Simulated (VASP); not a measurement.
# Al (Fm-3m) in VASP: settings compared, part 2 of 2

VASP 6.6.1.

**4. Single point, PBE (grid = ENCUT=650 dk=0.27 cell=4x4x4 ISMEAR=1 SIGMA=0.1 LREAL=Auto EDIFF=1e-07)**

INCAR reads:

```
ALGO = Fast
EDIFF = 1E-7
ENCUT = 650
GGA = PE
ISIF = 2
ISMEAR = 1
KPAR = 2
LASPH = T
LCHARG = F
LREAL = Auto
LWAVE = F
NBANDS = 160
NCORE = 1
NELM = 120
PREC = Accurate
SIGMA = 0.1
```

KPOINTS reads:

```
k-points
0
Gamma
  3 3 3
```

POSCAR reads:

```
Al63Si
1.0
    0.0000000000      8.0992200000      8.0992200000
    8.0992200000      0.0000000000      8.0992200000
    8.0992200000      8.0992200000      0.0000000000
Si Al
1 63
Direct
    0.0000000000      0.0000000000      0.0000000000
    0.0000000000      0.0000000000      0.2500000000
    0.0000000000      0.0000000000      0.5000000000
    0.0000000000      0.0000000000      0.7500000000
    0.0000000000      0.2500000000      0.0000000000
    0.0000000000      0.2500000000      0.2500000000
    0.0000000000      0.2500000000      0.5000000000
    0.0000000000      0.2500000000      0.7500000000
    0.0000000000      0.5000000000      0.0000000000
    0.0000000000      0.5000000000      0.2500000000
    0.0000000000      0.5000000000      0.5000000000
    0.0000000000      0.5000000000      0.7500000000
    0.0000000000      0.7500000000      0.0000000000
    0.0000000000      0.7500000000      0.2500000000
    0.0000000000      0.7500000000      0.5000000000
    0.0000000000      0.7500000000      0.7500000000
    0.2500000000      0.0000000000      0.0000000000
    0.2500000000      0.0000000000      0.2500000000
    0.2500000000      0.0000000000      0.5000000000
    0.2500000000      0.0000000000      0.7500000000
    0.2500000000      0.2500000000      0.0000000000
    0.2500000000      0.2500000000      0.2500000000
    0.2500000000      0.2500000000      0.5000000000
    0.2500000000      0.2500000000      0.7500000000
    0.2500000000      0.5000000000      0.0000000000
    0.2500000000      0.5000000000      0.2500000000
    0.2500000000      0.5000000000      0.5000000000
    0.2500000000      0.5000000000      0.7500000000
    0.2500000000      0.7500000000      0.0000000000
    0.2500000000      0.7500000000      0.2500000000
    0.2500000000      0.7500000000      0.5000000000
    0.2500000000      0.7500000000      0.7500000000
    0.5000000000      0.0000000000      0.0000000000
    0.5000000000      0.0000000000      0.2500000000
    0.5000000000      0.0000000000      0.5000000000
    0.5000000000      0.0000000000      0.7500000000
    0.5000000000      0.2500000000      0.0000000000
    0.5000000000      0.2500000000      0.2500000000
    0.5000000000      0.2500000000      0.5000000000
    0.5000000000      0.2500000000      0.7500000000
    0.5000000000      0.5000000000      0.0000000000
    0.5000000000      0.5000000000      0.2500000000
    0.5000000000      0.5000000000      0.5000000000
    0.5000000000      0.5000000000      0.7500000000
    0.5000000000      0.7500000000      0.0000000000
    0.5000000000      0.7500000000      0.2500000000
    0.5000000000      0.7500000000      0.5000000000
    0.5000000000      0.7500000000      0.7500000000
    0.7500000000      0.0000000000      0.0000000000
    0.7500000000      0.0000000000      0.2500000000
    0.7500000000      0.0000000000      0.5000000000
    0.7500000000      0.0000000000      0.7500000000
    0.7500000000      0.2500000000      0.0000000000
    0.7500000000      0.2500000000      0.2500000000
    0.7500000000      0.2500000000      0.5000000000
    0.7500000000      0.2500000000      0.7500000000
    0.7500000000      0.5000000000      0.0000000000
    0.7500000000      0.5000000000      0.2500000000
    0.7500000000      0.5000000000      0.5000000000
    0.7500000000      0.5000000000      0.7500000000
    0.7500000000      0.7500000000      0.0000000000
    0.7500000000      0.7500000000      0.2500000000
    0.7500000000      0.7500000000      0.5000000000
    0.7500000000      0.7500000000      0.7500000000
```

Potentials or basis: VASP PAW PBE potentials, release 64 (Si, Al).

The run is started by

```bash
> cat potpaw_PBE.64/Si/POTCAR potpaw_PBE.64/Al/POTCAR > POTCAR
> mpirun -np 4 vasp_std > vasp.out
```

OUTCAR:

```text
EDIFF = 1E-7
   ENCUT = 650
   GGA = PE
   ISIF = 2
   ISMEAR = 1
   LASPH = T
   LREAL = Auto
   NELM = 120
   PREC = Accurate

 ion  position               nearest neighbor table
   1  0.000  0.000  0.000-   2 2.86   4 2.86   5 2.86   8 2.86  13 2.86  14 2.86  17 2.86  20 2.86
                            29 2.86  49 2.86  50 2.86  53 2.86
   2  0.000  0.000  0.250-   1 2.86   3 2.86   5 2.86   6 2.86  14 2.86  15 2.86  17 2.86  18 2.86
                            30 2.86  50 2.86  51 2.86  54 2.86
   3  0.000  0.000  0.500-   2 2.86   4 2.86   6 2.86   7 2.86  15 2.86  16 2.86  18 2.86  19 2.86
                            31 2.86  51 2.86  52 2.86  55 2.86
   4  0.000  0.000  0.750-   1 2.86   3 2.86   7 2.86   8 2.86  13 2.86  16 2.86  19 2.86  20 2.86
                            32 2.86  49 2.86  52 2.86  56 2.86
   5  0.000  0.250  0.000-   1 2.86   2 2.86   6 2.86   8 2.86   9 2.86  12 2.86  17 2.86  21 2.86
                            24 2.86  53 2.86  54 2.86  57 2.86
   6  0.000  0.250  0.250-   2 2.86   3 2.86   5 2.86   7 2.86   9 2.86  10 2.86  18 2.86  21 2.86
                            22 2.86  54 2.86  55 2.86  58 2.86
   7  0.000  0.250  0.500-   3 2.86   4 2.86   6 2.86   8 2.86  10 2.86  11 2.86  19 2.86  22 2.86
                            23 2.86  55 2.86  56 2.86  59 2.86
   8  0.000  0.250  0.750-   1 2.86   4 2.86   5 2.86   7 2.86  11 2.86  12 2.86  20 2.86  23 2.86
                            24 2.86  53 2.86  56 2.86  60 2.86
   9  0.000  0.500  0.000-   5 2.86   6 2.86  10 2.86  12 2.86  13 2.86  16 2.86  21 2.86  25 2.86
[... 97 lines left out ...]
  58  0.750  0.500  0.250-   6 2.86   9 2.86  10 2.86  42 2.86  43 2.86  46 2.86  54 2.86  55 2.86
                            57 2.86  59 2.86  61 2.86  62 2.86
  59  0.750  0.500  0.500-   7 2.86  10 2.86  11 2.86  43 2.86  44 2.86  47 2.86  55 2.86  56 2.86
                            58 2.86  60 2.86  62 2.86  63 2.86
  60  0.750  0.500  0.750-   8 2.86  11 2.86  12 2.86  41 2.86  44 2.86  48 2.86  53 2.86  56 2.86
                            57 2.86  59 2.86  63 2.86  64 2.86
  61  0.750  0.750  0.000-   9 2.86  13 2.86  16 2.86  33 2.86  45 2.86  46 2.86  49 2.86  52 2.86
                            57 2.86  58 2.86  62 2.86  64 2.86
  62  0.750  0.750  0.250-  10 2.86  13 2.86  14 2.86  34 2.86  46 2.86  47 2.86  49 2.86  50 2.86
                            58 2.86  59 2.86  61 2.86  63 2.86
  63  0.750  0.750  0.500-  11 2.86  14 2.86  15 2.86  35 2.86  47 2.86  48 2.86  50 2.86  51 2.86
                            59 2.86  60 2.86  62 2.86  64 2.86
  64  0.750  0.750  0.750-  12 2.86  15 2.86  16 2.86  36 2.86  45 2.86  48 2.86  51 2.86  52 2.86
[... 278 lines left out ...]

 number of electron     192.9999999 magnetization

 Free energy of the ion-electron system (eV)
  ---------------------------------------------------
  ext. energy  EPLUGINS =         0.00000000
  ---------------------------------------------------
  free energy    TOTEN  =      -241.58377697 eV

  energy without entropy =     -241.57911006  energy(sigma->0) =     -241.58222133

 E-fermi :   7.8416     XC(G=0): -10.1809

 val. band max:        7.8206331552   @ k =  -0.3333   0.3333   0.0000
 cond. band min:       7.8746289163   @ k =  -0.3333   0.3333   0.0000
 fundamental gap:      0.0539957611
 Fermi energy:         7.8416113557

 k-point     1 :       0.0000    0.0000    0.0000
  band No.  band energies     occupation
      1      -3.2206      2.00000
      2      -1.9837      2.00000
      3      -1.4742      2.00000
      4      -1.4742      2.00000
      5      -1.4742      2.00000
      6      -1.4711      2.00000
[... 433 lines left out ...]
    107       8.8980     -0.00000
    108       8.9097     -0.00000
 [bands above 108 left out]

------------------------ aborting loop because EDIFF is reached ----------------------------------------

  FORCE on cell =-STRESS in cart. coord.  units (eV):
  Direction    XX          YY          ZZ          XY          YZ          ZX
  --------------------------------------------------------------------------------------
  -------------------------------------------------------------------------------------
  Total       -2.4320215     -2.4320215     -2.4320215      0.0000000     -0.0000000      0.0000000
  in kB       -3.6670633     -3.6670633     -3.6670633      0.0000000     -0.0000000      0.0000000
  external PRESSURE =      -3.6670633 kB  Pullay stress =       0.0000000 kB

 VOLUME and BASIS-vectors are now :
 -----------------------------------------------------------------------------
  energy-cutoff  :      650.00
  volume of cell :     1062.57
      direct lattice vectors                 reciprocal lattice vectors
     0.000000000  8.099220000  8.099220000    -0.061734340  0.061734340  0.061734340
     8.099220000  0.000000000  8.099220000     0.061734340 -0.061734340  0.061734340
     8.099220000  8.099220000  0.000000000     0.061734340  0.061734340 -0.061734340

 POSITION                                       TOTAL-FORCE (eV/Angst)
 -----------------------------------------------------------------------------------
      0.00000      0.00000      0.00000        -0.000000     -0.000000      0.000000
      2.02481      2.02481      0.00000        -0.057576     -0.057576      0.000000
      4.04961      4.04961      0.00000        -0.000000     -0.000000      0.000000
      6.07442      6.07442      0.00000         0.057576      0.057576      0.000000
      2.02481      0.00000      2.02481        -0.057576     -0.000000     -0.057576
      4.04961      2.02481      2.02481        -0.016321     -0.011169     -0.011169
[... 56 lines left out ...]
     10.12402     10.12402     12.14883        -0.011169     -0.011169      0.016321
     12.14883     12.14883     12.14883        -0.000000     -0.000000      0.000000
 -----------------------------------------------------------------------------------
    total drift:                               -0.000000     -0.000000     -0.000000

  FREE ENERGIE OF THE ION-ELECTRON SYSTEM (eV)
  ---------------------------------------------------
  free  energy   TOTEN  =      -241.5837769727 eV

  energy  without entropy=     -241.5791100585  energy(sigma->0) =     -241.58222133
```

OSZICAR:

```text
N       E                     dE             d eps       ncg     rms          rms(c)
DAV:   1     0.276528001652E+03    0.27653E+03   -0.76586E+04  1280   0.116E+03
DAV:   2    -0.213851842958E+03   -0.49038E+03   -0.45498E+03  1496   0.144E+02
DAV:   3    -0.242525071891E+03   -0.28673E+02   -0.27417E+02  1552   0.266E+01
DAV:   4    -0.243016894931E+03   -0.49182E+00   -0.48848E+00  1496   0.375E+00
[... 10 lines left out ...]
RMM:  15    -0.241583777380E+03   -0.31103E-05   -0.69196E-07  1369   0.188E-03    0.833E-03
RMM:  16    -0.241583777074E+03    0.30579E-06   -0.15642E-07   944   0.882E-04    0.654E-03
RMM:  17    -0.241583776851E+03    0.22314E-06   -0.53174E-08   825   0.556E-04    0.247E-03
RMM:  18    -0.241583777017E+03   -0.16617E-06   -0.22036E-08   758   0.357E-04    0.133E-04
RMM:  19    -0.241583776973E+03    0.44425E-07   -0.73480E-09   668   0.216E-04
   1 F= -.24158378E+03 E0= -.24158222E+03  d E =-.466691E-02
```

Wall time 8.1 min (4 MPI ranks of Intel Xeon Platinum 8488C (Sapphire Rapids), shared host); peak memory 1.2 GiB.

What came out:

- Free energy: -241.5838 eV
- Pressure: -0.4 GPa
- Largest force: 0.081 eV/Å
- Band gap on the k mesh: none (metal or under the smearing width)

Forces on the atoms (eV/Å):
```
Si   0.000  0.000  0.000
Al  -0.058 -0.058  0.000
Al   0.000  0.000  0.000
Al   0.058  0.058  0.000
Al  -0.058  0.000 -0.058
Al  -0.016 -0.011 -0.011
Al   0.011  0.016 -0.011
Al   0.000  0.058 -0.058
Al   0.000  0.000  0.000
Al   0.011 -0.011  0.016
Al   0.000  0.000  0.000
Al  -0.011  0.011 -0.016
Al   0.058  0.000  0.058
Al   0.000 -0.058  0.058
Al  -0.011 -0.016  0.011
Al   0.016  0.011  0.011
Al   0.000 -0.058 -0.058
Al  -0.011 -0.016 -0.011
Al   0.016  0.011 -0.011
Al   0.058  0.000 -0.058
Al  -0.011 -0.011 -0.016
Al   0.000  0.000  0.000
Al   0.011  0.011 -0.016
Al   0.000  0.000 -0.023
Al   0.016 -0.011  0.011
Al   0.011 -0.016  0.011
Al   0.000  0.006  0.006
Al  -0.006  0.000  0.006
Al   0.058 -0.058  0.000
Al   0.000 -0.023  0.000
Al  -0.006  0.006  0.000
Al   0.023  0.000  0.000
Al   0.000  0.000  0.000
Al  -0.011  0.011  0.016
Al   0.000  0.000  0.000
Al   0.011 -0.011 -0.016
Al  -0.011  0.016  0.011
Al  -0.016  0.011  0.011
Al   0.006  0.000  0.006
Al   0.000 -0.006  0.006
Al   0.000  0.000  0.000
Al   0.006  0.006  0.000
Al   0.000  0.000  0.000
Al  -0.006 -0.006  0.000
Al   0.011 -0.016 -0.011
Al   0.000  0.006 -0.006
Al  -0.006  0.000 -0.006
Al   0.016 -0.011 -0.011
Al   0.000  0.058  0.058
Al  -0.058  0.000  0.058
Al  -0.016 -0.011  0.011
Al   0.011  0.016  0.011
Al  -0.058  0.058  0.000
Al  -0.023  0.000  0.000
Al   0.006 -0.006  0.000
Al   0.000  0.023  0.000
Al  -0.016  0.011 -0.011
Al   0.006  0.000 -0.006
Al   0.000 -0.006 -0.006
Al  -0.011  0.016 -0.011
Al   0.011  0.011  0.016
Al   0.000  0.000  0.023
Al  -0.011 -0.011  0.016
Al   0.000  0.000  0.000
```
